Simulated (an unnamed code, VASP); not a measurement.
# Cross-check of SiAs2 (SiAs2 monolayer (from Pbam)) between VASP and the unnamed code

One calculation is typed for both programs; each brings its own data sets. How far apart do they land? Of the first pair: The structure shown is the start of the unnamed-code relaxation below; VASP solves that cell, so the two are compared at the walk's first step.

Calculated with the unnamed code; plane waves, with VASP 6.6.1 beside it; LDA.

## 1. Set-up

The cell holds 12 atoms: 4 Si and 8 As. Cell: a = 3.655 Å, b = 10.480 Å, c = 35.902 Å, α = 90.0°, β = 90.0°, γ = 90.0°. Vacuum lies along c. The height across the vacuum is the one that the program set for its solve, not the one typed.

## 2. The unnamed code: relaxation, LDA

The unnamed code runs on its default PAW (the set named soft_2) files.

The two programs are compared at the cell with which this relaxation starts, whose forces are those of its first step.

File input.yaml:

```yaml
crystal:
  lattice:
    - [3.654942, 0.0, 0.0]
    - [0.0, 10.479762, 0.0]
    - [0.0, 0.0, 30.050833]
  atoms:
    - { symbol: Si, position: [0.0, 0.0, 0.4916717] }
    - { symbol: Si, position: [1.0, 0.5, 0.5083283] }
    - { symbol: Si, position: [0.5, 0.2174998, 0.5485838] }
    - { symbol: Si, position: [0.5, 0.7174998, 0.4514162] }
    - { symbol: As, position: [1.0, 0.9172858, 0.5673956] }
    - { symbol: As, position: [1.0, 0.4172858, 0.4326044] }
    - { symbol: As, position: [0.5, 0.0454602, 0.6006766] }
    - { symbol: As, position: [0.5, 0.5454602, 0.3993234] }
    - { symbol: As, position: [1.0, 0.8505061, 0.4318544] }
    - { symbol: As, position: [1.0, 0.3505061, 0.5681456] }
    - { symbol: As, position: [0.5, 0.1377008, 0.4749471] }
    - { symbol: As, position: [0.5, 0.6377008, 0.5250529] }
  periodic: [true, true, false]
basis:
  ecutwfc: 420
  xc_grid: 2
hamiltonian:
  xc: lda
kpoints:
  mp_grid: { grid: [9, 3, 1] }
scf:
  occupations: { method: fermi_dirac, width: 0.02 }
  max_iter: 80
relax:
  f_tol: 0.005
  max_steps: 60
  cell: {}
output:
  forces: true
checkpoint:
  write: "../cell.run"
  compress: false
  write_wavefunctions: false
  write_every: 100000
```

Run with:

```bash
dft run input.yaml --threads 4 --pin off --max-ram 9420MiB --backend cpu --events-out ev --progress --plain --runs-dir out
```

Numbers of over 12 decimals in the logs are rounded to 6 here.

The log of the run:

```text
Warning: crystal.periodic: the lattice vector that does not repeat stood 0.000° off the slab's normal, 30.051 Å along it as the deck builds it. The run solves the slab on a vector along the normal, 35.902 Å long, with every atom where it was (on the deck's vector they left 24.00 Å outside them, and the widest stretch free of ions among them is 0.98 Å). A fractional position that the run reports is one of the run's ce [...]
crystal.periodic: the lattice vector that does not repeat stood 0.000° off the slab's normal, 30.051 Å along it as the deck builds it. The run solves the slab on a vector along the normal, 35.902 Å long, with every atom where it was (on the deck's vector they left 24.00 Å outside them, and the widest stretch free of ions among them is 0.98 Å). A fractional position that the run reports is one of the run's cell, which [...]
Engine: dft, aarch64-unknown-linux-gnu
Pseudopotentials: kind: paw
Pseudopotential: Si, paw, valence charge 4, recommended cutoff 420 eV (normal), Si.paw
Pseudopotential: As, paw, valence charge 15, recommended cutoff 420 eV (normal), As.paw
Functional definition: SPW92
  exchange = slater_x
  correlation = pw_c
Crystal: 12 atoms, lattice volume = 1375.139 Å³
Basis set: ecut = 420 eV, 26889 PW (Γ), exchange–correlation on 50×144×480 points (8 copies of the dense FFT grid, shifted against one another)
Bands: 82, of which v1, the nominal top of the filled ones, is band 68 counted from 1 (67 counted from 0)
Symmetry: 4 space group operations
Space group: Pmc21 (ITA 26), of the structure as read, at distance tolerance 1.1e-4 Å
k-points: 10 of 27 (time reversal used)
Non-local potential: Si, projectors of the file, l = 0: 2, l = 1: 2, l = 2: 2
Non-local potential: As, projectors of the file, l = 0: 2, l = 1: 2, l = 2: 3, l = 3: 1
PAW form: soft (Blöchl's): semilocal exchange-correlation on the pseudo side does not see the compensation charge
[...]
SCF 5 converged in 7 iterations: F = -40624.021095 eV  dr2 = 6.41e-8
relax step   5: F+E_penalty+E_count = -40624.02109538 eV  Δ(F+E_penalty+E_count) = -2.744e-3 eV  max|allowed force component| = 5.603e-2 eV/Å  Δτ_max = 0.0470 Å  P = -0.071 N/m  Ω = 1298.989 Å³  energy of the carried Pulay correction = +3.085e-3 eV  fix = [c, alpha, beta]  reactions: c +0.000 N/m  (7 SCF iters, dr2 threshold 1.22e-7 eV, accepted)
[...]
relax step   6: F+E_penalty+E_count = -40624.02241814 eV  Δ(F+E_penalty+E_count) = -1.323e-3 eV  max|allowed force component| = 1.395e-2 eV/Å  Δτ_max = 0.0170 Å  P = -0.014 N/m  Ω = 1296.998 Å³  energy of the carried Pulay correction = +3.168e-3 eV  fix = [c, alpha, beta]  reactions: c +0.000 N/m  (6 SCF iters, dr2 threshold 1.96e-7 eV, accepted)
[...]
relax step   7: F+E_penalty+E_count = -40624.02257500 eV  Δ(F+E_penalty+E_count) = -1.569e-4 eV  max|allowed force component| = 3.687e-3 eV/Å  Δτ_max = 0.0069 Å  P = -0.005 N/m  Ω = 1296.830 Å³  energy of the carried Pulay correction = +3.175e-3 eV  fix = [c, alpha, beta]  reactions: c +0.000 N/m  (6 SCF iters, dr2 threshold 1.22e-8 eV, accepted)
[...]
relax step   8: F+E_penalty+E_count = -40624.02010836 eV  Δ(F+E_penalty+E_count) = +2.467e-3 eV  max|allowed force component| = 3.595e-3 eV/Å  Δτ_max = 0.0000 Å  P = -0.012 N/m  Ω = 1296.830 Å³  fix = [c, alpha, beta]  reactions: c +0.000 N/m  stress off target by 1.49e-2 N/m on what of the cell is left free  SCF on the basis re-selected at this cell (its energy is not comparable with the rows above)  (7 SCF iters)
basis re-selected at this cell: Δ(F+E_penalty+E_count) = +2.467e-3 eV, ΔP = -0.008 N/m vs the last step (what re-selecting the basis moved, of the pressure what is left beyond the Pulay correction that the steps carried, after the strain that the cell walked since its last selection, with what the two solves' SCF thresholds leave and, on support functions, any second-order correction that the steps lacked; it is no m [...]
SCF converged after 7 iterations
Free energy (F): -40624.020108 eV
Harris-Foulkes:  -40624.020108 eV  (|F-HF|=4.37e-10)
Internal energy: -40624.020108 eV  (E = F + TS)
E sigma→0 (E₀):  -40624.020108 eV
Fermi energy:    -4.674780 eV
--- Per-component energies (eV) ---
  E_band       = -3844.272487
  E_kinetic    = 993.152794
  E_local      = -324278.677960  (includes V_loc(G=0)·N_el)
  E_nonlocal   = -5216.038918
  E_hartree    = 161837.457992
  E_xc         = -852.409414
  E_vxc        = -826.776557  (∫ρ·V_xc dr)
  E_paw        = -15970.411898  (= ΣΔE_a)
  E_vpaw       = 1809.152170  (= ΣTr[D̂ρ^β])
  E_aug_tail   = 0.000096  (compensation charges beyond the density's cutoff)
  E_ewald      = 142845.968037
  E_core_change = 16.939163  (= ΣΔE_core)
  E_smearing   = -0.000000  (= −TS)
  E_closure    = -0.000000  (closes the sum)
  Σ components = -40624.020108   (vs F -40624.020108, Δ=0.00e0)
--- Forces (eV/Å), atoms counted from 1 ---
  atom   1  Si     0.00000000     0.00093649    -0.00055275
  atom   2  Si     0.00000000     0.00093649     0.00055275
  atom   3  Si     0.00000000     0.00120297    -0.00007205
  atom   4  Si     0.00000000     0.00120297     0.00007205
  atom   5  As     0.00000000    -0.00159985     0.00222875
  atom   6  As     0.00000000    -0.00159985    -0.00222875
  atom   7  As     0.00000000    -0.00102471    -0.00359478
  atom   8  As     0.00000000    -0.00102471     0.00359478
  atom   9  As     0.00000000     0.00062126     0.00103817
  atom  10  As     0.00000000     0.00062126    -0.00103817
  atom  11  As    -0.00000000    -0.00013590     0.00225059
  atom  12  As    -0.00000000    -0.00013590    -0.00225059
  max |Σ_I F_I| component: 5.09e-7 eV/Å
--- 2D stress c σ (N/m, compression-positive) ---
       -0.014876       0.000000       0.000000
        0.000000      -0.009580       0.000000
        0.000000       0.000000       0.000000
  P = ½ c Tr σ = -0.0122 N/m
--- Relaxed structure (7 steps of the walk, 7 accepted, 1 SCFs on fresh bases) ---
  F+E_penalty+E_count = -40624.02010836 eV   max|allowed force component| = 3.595e-3 eV/Å   (the final SCF, on the basis selected at the relaxed cell)
  cell:  # Å, volume = 1296.8297 Å³
    - [3.613461, 0.0, 0.0]
    - [0.0, 9.996433, 0.0]
    - [0.0, 0.0, 35.901663]
  atoms:
    - { symbol: Si, position: [0.0, 0.00410271, 0.409444] }
    - { symbol: Si, position: [1.0, 0.504103, 0.427588] }
    - { symbol: Si, position: [0.5, 0.219375, 0.459735] }
    - { symbol: Si, position: [0.5, 0.719375, 0.377297] }
    - { symbol: As, position: [1.0, 0.905034, 0.471019] }
    - { symbol: As, position: [1.0, 0.405034, 0.366013] }
    - { symbol: As, position: [0.5, 0.034339, 0.500521] }
    - { symbol: As, position: [0.5, 0.534339, 0.336511] }
    - { symbol: As, position: [1.0, 0.854763, 0.358423] }
    - { symbol: As, position: [1.0, 0.354763, 0.478609] }
    - { symbol: As, position: [0.5, 0.150840, 0.397099] }
    - { symbol: As, position: [0.5, 0.650840, 0.439932] }
```

Elapsed: 2.9 min, on 4 threads of Arm Neoverse V2, shared host; peak memory 2.6 GiB.

## 3. VASP: single point, LDA, start cell, pair 1

The same cell, functional (in two slightly different forms), mesh and smearing now go to VASP, with its own data sets.

Lines of VASP's logs that name or quote its potential files are left out.

File INCAR:

```
SYSTEM = SiAs2
PREC = Accurate
ENCUT = 400
EDIFF = 1E-06
NELM = 120
ISMEAR = -1
SIGMA = 0.02
LREAL = .FALSE.
ALGO = Normal
GGA = CA
NBANDS = 40
LORBIT = 11
LWAVE = .FALSE.
LCHARG = .FALSE.
ISIF = 2
LDIPOL = .TRUE.
IDIPOL = 3
DIPOL = 0.5 0.5 0.419
LVHAR = .TRUE.
LASPH = .TRUE.
GGA_COMPAT = .FALSE.
EFERMI = MIDGAP
NELMDL = -8
KPAR = 2
```

File POSCAR:

```
SiAs2
1.0
    3.6549420000      0.0000000000      0.0000000000
    0.0000000000     10.4797620000      0.0000000000
    0.0000000000      0.0000000000     35.9016630000
Si As
4 8
Direct
    0.0000000000      0.0000000000      0.4115448357
    0.0000000000      0.5000000000      0.4254869475
    0.5000000000      0.2174997867      0.4591820719
    0.5000000000      0.7174997867      0.3778497113
    0.0000000000      0.9172858124      0.4749281391
    0.0000000000      0.4172858124      0.3621036441
    0.5000000000      0.0454601927      0.5027854002
    0.5000000000      0.5454601927      0.3342463830
    0.0000000000      0.8505061470      0.3614758458
    0.0000000000      0.3505061470      0.4755559373
    0.5000000000      0.1377008371      0.3975458184
    0.5000000000      0.6377008371      0.4394859648
```

File KPOINTS:

```
Automatic mesh
0
Gamma
9 3 1
0 0 0
```

The projector-augmented-wave data sets are Si and As (LDA family, release 64).

Run with:

```bash
mpirun -np 2 vasp_std
```

The log of the run:

```text
[banner, memory and clock lines left out]
running    2 mpi-ranks, on    1 nodes
 distrk:  each k-point on    1 cores,    2 groups
 distr:  one band on    1 cores,    1 groups

 POSCAR found type information on POSCAR SiAs
 POSCAR found :  2 types and      12 ions
 LDA part: xc-table for (Slater(with rela. corr.)+CA(PZ))
 , standard interpolation
 POSCAR, INCAR and KPOINTS ok, starting setup
 FFT: planning ... GRIDC
 FFT: planning ... GRID_SOFT
 FFT: planning ... GRID
 WAVECAR not read
 entering main loop
       N       E                     dE             d eps       ncg     rms          rms(c)
DAV:   1     0.367976051885E+03    0.36798E+03   -0.13657E+04   824   0.752E+02
DAV:   2    -0.893675224883E+01   -0.37691E+03   -0.36169E+03  1216   0.163E+02
DAV:   3    -0.656245871646E+02   -0.56688E+02   -0.56327E+02   976   0.682E+01
DAV:   4    -0.678160335487E+02   -0.21914E+01   -0.21817E+01  1096   0.171E+01
DAV:   5    -0.678713970923E+02   -0.55364E-01   -0.55311E-01  1168   0.237E+00
DAV:   6    -0.678729557215E+02   -0.15586E-02   -0.15583E-02  1136   0.399E-01
DAV:   7    -0.678730245906E+02   -0.68869E-04   -0.68866E-04  1248   0.685E-02
DAV:   8    -0.678730279340E+02   -0.33434E-05   -0.33428E-05  1024   0.128E-02    0.102E+01
DAV:   9    -0.671225644890E+02    0.75046E+00   -0.48530E-01  1000   0.266E+00    0.582E+00
DAV:  10    -0.668057266449E+02    0.31684E+00   -0.92940E-01  1032   0.327E+00    0.578E-01
DAV:  11    -0.668043678859E+02    0.13588E-02   -0.97859E-02   992   0.139E+00    0.422E-01
DAV:  12    -0.668045607345E+02   -0.19285E-03   -0.74338E-03  1040   0.307E-01    0.288E-01
DAV:  13    -0.668047577123E+02   -0.19698E-03   -0.10493E-03  1040   0.118E-01    0.107E-01
DAV:  14    -0.668052825879E+02   -0.52488E-03   -0.12421E-03  1016   0.129E-01    0.718E-02
[...]
DAV:  21    -0.668081675627E+02   -0.11347E-03   -0.28502E-06   776   0.561E-03    0.212E-03
DAV:  22    -0.668082582449E+02   -0.90682E-04   -0.27009E-06   792   0.436E-03    0.175E-03
DAV:  23    -0.668082915184E+02   -0.33273E-04   -0.48744E-07   752   0.233E-03    0.981E-04
DAV:  24    -0.668083244626E+02   -0.32944E-04   -0.94758E-07   736   0.203E-03    0.197E-03
DAV:  25    -0.668083315289E+02   -0.70664E-05   -0.12825E-07   712   0.914E-04    0.415E-04
DAV:  26    -0.668083379384E+02   -0.64095E-05   -0.10999E-07   632   0.847E-04    0.798E-04
DAV:  27    -0.668083400441E+02   -0.21056E-05   -0.39200E-08   608   0.550E-04    0.171E-04
DAV:  28    -0.668083407128E+02   -0.66875E-06   -0.58817E-09   576   0.299E-04
   1 F= -.66808341E+02 E0= -.66808341E+02  d E =-.418398E-15
```

From OUTCAR (step 3):

```text
ion  position               nearest neighbor table
   1  0.000  0.000  0.412-  11 2.38  11 2.38   9 2.38   5 2.44
   2  0.000  0.500  0.425-  12 2.38  12 2.38  10 2.38   6 2.44
   3  0.500  0.217  0.459-  11 2.37  10 2.37  10 2.37   7 2.39
   4  0.500  0.717  0.378-  12 2.37   9 2.37   9 2.37   8 2.39
   5  0.000  0.917  0.475-   1 2.44   7 2.48   7 2.48
   6  0.000  0.417  0.362-   2 2.44   8 2.48   8 2.48
   7  0.500  0.045  0.503-   3 2.39   5 2.48   5 2.48
   8  0.500  0.545  0.334-   4 2.39   6 2.48   6 2.48
   9  0.000  0.851  0.361-   4 2.37   4 2.37   1 2.38
  10  0.000  0.351  0.476-   3 2.37   3 2.37   2 2.38
  11  0.500  0.138  0.398-   3 2.37   1 2.38   1 2.38
  12  0.500  0.638  0.439-   4 2.37   2 2.38   2 2.38

  LATTYP: Found a simple orthorhombic cell.
 ALAT       =     3.6549420000
 B/A-ratio  =     2.8672854453
 C/A-ratio  =     9.8227722902

 Subroutine GETGRP returns: Found  4 space group operations
 (whereof  2 operations were pure point group operations)

The static configuration has the point symmetry C_1h.
 The point group associated with its full space group is C_2v.

 Found     10 irreducible k-points:

   k-points           NKPTS =     10   k-points in BZ     NKDIM =     10   number of bands    NBANDS=     40

   dimension x,y,z NGX =    24 NGY =   70 NGZ =  240
   dimension x,y,z NGXF=    48 NGYF=  140 NGZF=  480

   ENCUT  =  400.0 eV  29.40 Ry    5.42 a.u.   5.96 17.09 58.55*2*pi/ulx,y,z

   NELECT =      56.0000    total number of electrons

 k-points in reciprocal lattice and weights: Automatic mesh
   0.00000000  0.00000000  0.00000000       0.037
   0.11111111  0.00000000  0.00000000       0.074
   0.22222222  0.00000000  0.00000000       0.074
   0.33333333  0.00000000  0.00000000       0.074
   0.44444444  0.00000000  0.00000000       0.074
   0.00000000  0.33333333  0.00000000       0.074
   0.11111111  0.33333333  0.00000000       0.148
   0.22222222  0.33333333  0.00000000       0.148
   0.33333333  0.33333333  0.00000000       0.148
   0.44444444  0.33333333  0.00000000       0.148

 dipolmoment           0.000000      0.000000      0.000000 electrons x Angstroem

 average (electrostatic) potential at core
       1 -94.5582       2 -94.5582       3 -94.4970       4 -94.4970       5 -61.1828
       6 -61.1828       7 -61.1375       8 -61.1375       9 -60.7983      10 -60.7983
      11 -60.8169      12 -60.8169

 E-fermi :  -3.0080

 k-point     1 :       0.0000    0.0000    0.0000
  band No.  band energies     occupation
    ...
     24      -4.6003      2.00000
     25      -4.5768      2.00000
     26      -4.3218      2.00000
     27      -4.0818      2.00000
     28      -3.6926      2.00000
     29      -2.2993      0.00000
     30      -2.0026      0.00000
     31      -1.6278      0.00000
     32      -1.1860      0.00000
     33      -0.8930      0.00000
    ...

 k-point     2 :       0.1111    0.0000    0.0000
  band No.  band energies     occupation
    ...
     24      -4.4422      2.00000
     25      -4.4190      2.00000
     26      -4.3941      2.00000
     27      -4.3428      2.00000
     28      -3.7468      2.00000
     29      -1.5413      0.00000
     30      -1.1852      0.00000
     31      -0.9071      0.00000
     32      -0.7983      0.00000
     33      -0.6660      0.00000
    ...

 k-point     3 :       0.2222    0.0000    0.0000
  band No.  band energies     occupation
    ...
     24      -4.7947      2.00000
     25      -4.5747      2.00000
     26      -4.4754      2.00000
     27      -4.2482      2.00000
     28      -4.0378      2.00000
     29      -1.7899      0.00000
     30      -1.5480      0.00000
     31      -1.1917      0.00000
     32      -0.5798      0.00000
     33      -0.4227      0.00000
    ...

  Total       -4.2352814     -3.4372489     -1.5842439      0.0000000      0.0000000      0.0000000
  in kB       -4.9345366     -4.0047470     -1.8458064      0.0000000      0.0000000      0.0000000
  external PRESSURE =      -3.5950300 kB  Pullay stress =       0.0000000 kB

  energy-cutoff  :      400.00
  volume of cell :     1375.14
      direct lattice vectors                 reciprocal lattice vectors
     3.654942000  0.000000000  0.000000000     0.273602153  0.000000000  0.000000000
     0.000000000 10.479762000  0.000000000     0.000000000  0.095422014  0.000000000
     0.000000000  0.000000000 35.901663000     0.000000000  0.000000000  0.027853863

 POSITION                                       TOTAL-FORCE (eV/Angst)
 -----------------------------------------------------------------------------------
      0.00000      0.00000     14.77514         0.000000     -0.020525      0.035920
      0.00000      5.23988     15.27569         0.000000     -0.020525     -0.035920
      1.82747      2.27935     16.48540         0.000000     -0.061942     -0.111479
      1.82747      7.51923     13.56543         0.000000     -0.061942      0.111479
      0.00000      9.61294     17.05071         0.000000      0.007539     -0.088201
      0.00000      4.37306     13.00012         0.000000      0.007539      0.088201
      1.82747      0.47641     18.05083         0.000000      0.042526     -0.140614
      1.82747      5.71629     12.00000         0.000000      0.042526      0.140614
      0.00000      8.91310     12.97758         0.000000     -0.027638      0.004746
      0.00000      3.67322     17.07325         0.000000     -0.027638     -0.004746
      1.82747      1.44307     14.27256         0.000000      0.060040     -0.018714
      1.82747      6.68295     15.77828         0.000000      0.060040      0.018714
 -----------------------------------------------------------------------------------
    total drift:                                0.000000      0.000791     -0.000006

  FREE ENERGIE OF THE ION-ELECTRON SYSTEM (eV)
  ---------------------------------------------------
  free  energy   TOTEN  =       -66.8083407128 eV

  energy  without entropy=      -66.8083407128  energy(sigma->0) =      -66.80834071

 vacuum level on the upper side and lower side of the slab         1.880         1.880

 total charge
# of ion       s       p       d       tot
------------------------------------------
    1        0.775   0.846   0.000   1.621
    2        0.775   0.846   0.000   1.621
    3        0.770   0.861   0.000   1.631
    4        0.770   0.861   0.000   1.631
    5        1.293   1.410   0.041   2.744
    6        1.293   1.410   0.041   2.744
    7        1.287   1.430   0.042   2.758
    8        1.287   1.430   0.042   2.758
    9        1.261   1.532   0.042   2.835
   10        1.261   1.532   0.042   2.835
   11        1.269   1.517   0.045   2.831
   12        1.269   1.517   0.045   2.831
--------------------------------------------------
tot         13.309  15.192   0.339  28.840

[... 3 further parts left out ...]
```

## 4. Comparison

Known differences besides the potentials themselves: the two LDA forms differ slightly; the unnamed code cuts the interaction across the vacuum, VASP repeats the sheet with a dipole correction (LDIPOL); the data sets hold 136 valence electrons in the unnamed code (on its default PAW (the set named soft_2) files) and 56 in VASP; the cutoff is 420 eV in the unnamed code and 400 eV in VASP; VASP's log shows a relativistic correction to its local exchange, the unnamed code's none. Total energies have different zeros and are not compared.

Forces on 8 of the 12 atoms, those with the largest forces and the largest differences (eV/Å; atoms numbered as in POSCAR):

```csv
atom,"unnamed code x, y, z","VASP x, y, z"
Si3,"0.000, -0.059, -0.109","0.000, -0.062, -0.111"
Si4,"0.000, -0.059, 0.109","0.000, -0.062, 0.111"
As5,"0.000, 0.076, -0.078","0.000, 0.008, -0.088"
As6,"0.000, 0.076, 0.078","0.000, 0.008, 0.088"
As7,"0.000, 0.014, -0.212","0.000, 0.043, -0.141"
As8,"0.000, 0.014, 0.212","0.000, 0.043, 0.141"
As10,"0.000, -0.049, -0.053","0.000, -0.028, -0.005"
As11,"0.000, 0.026, 0.043","0.000, 0.060, -0.019"
```

The forces differ by 32 meV/Å r.m.s., which is 60.2 % of the r.m.s. force of 0.054 eV/Å (both taken over all components). Where the cell holds vacuum, a pressure given here is an average over it and none of the material.

(Part 1 of 2 ends here.)

[Lines on the potential files, build, host, timing and source positions are cut from VASP's logs without a mark.]

[Logs are printed without paths, hosts, clocks, repeated set-up lines and the standing remarks that a program may print on its own settings, such as how far it seeks lower states.]

[Hosts, paths, dates, database ids (printed as entryN), source tags and the programs' standing remarks are cut or masked in the printed files.]

[VASP runs that did not converge can be left out without a line of their own.]
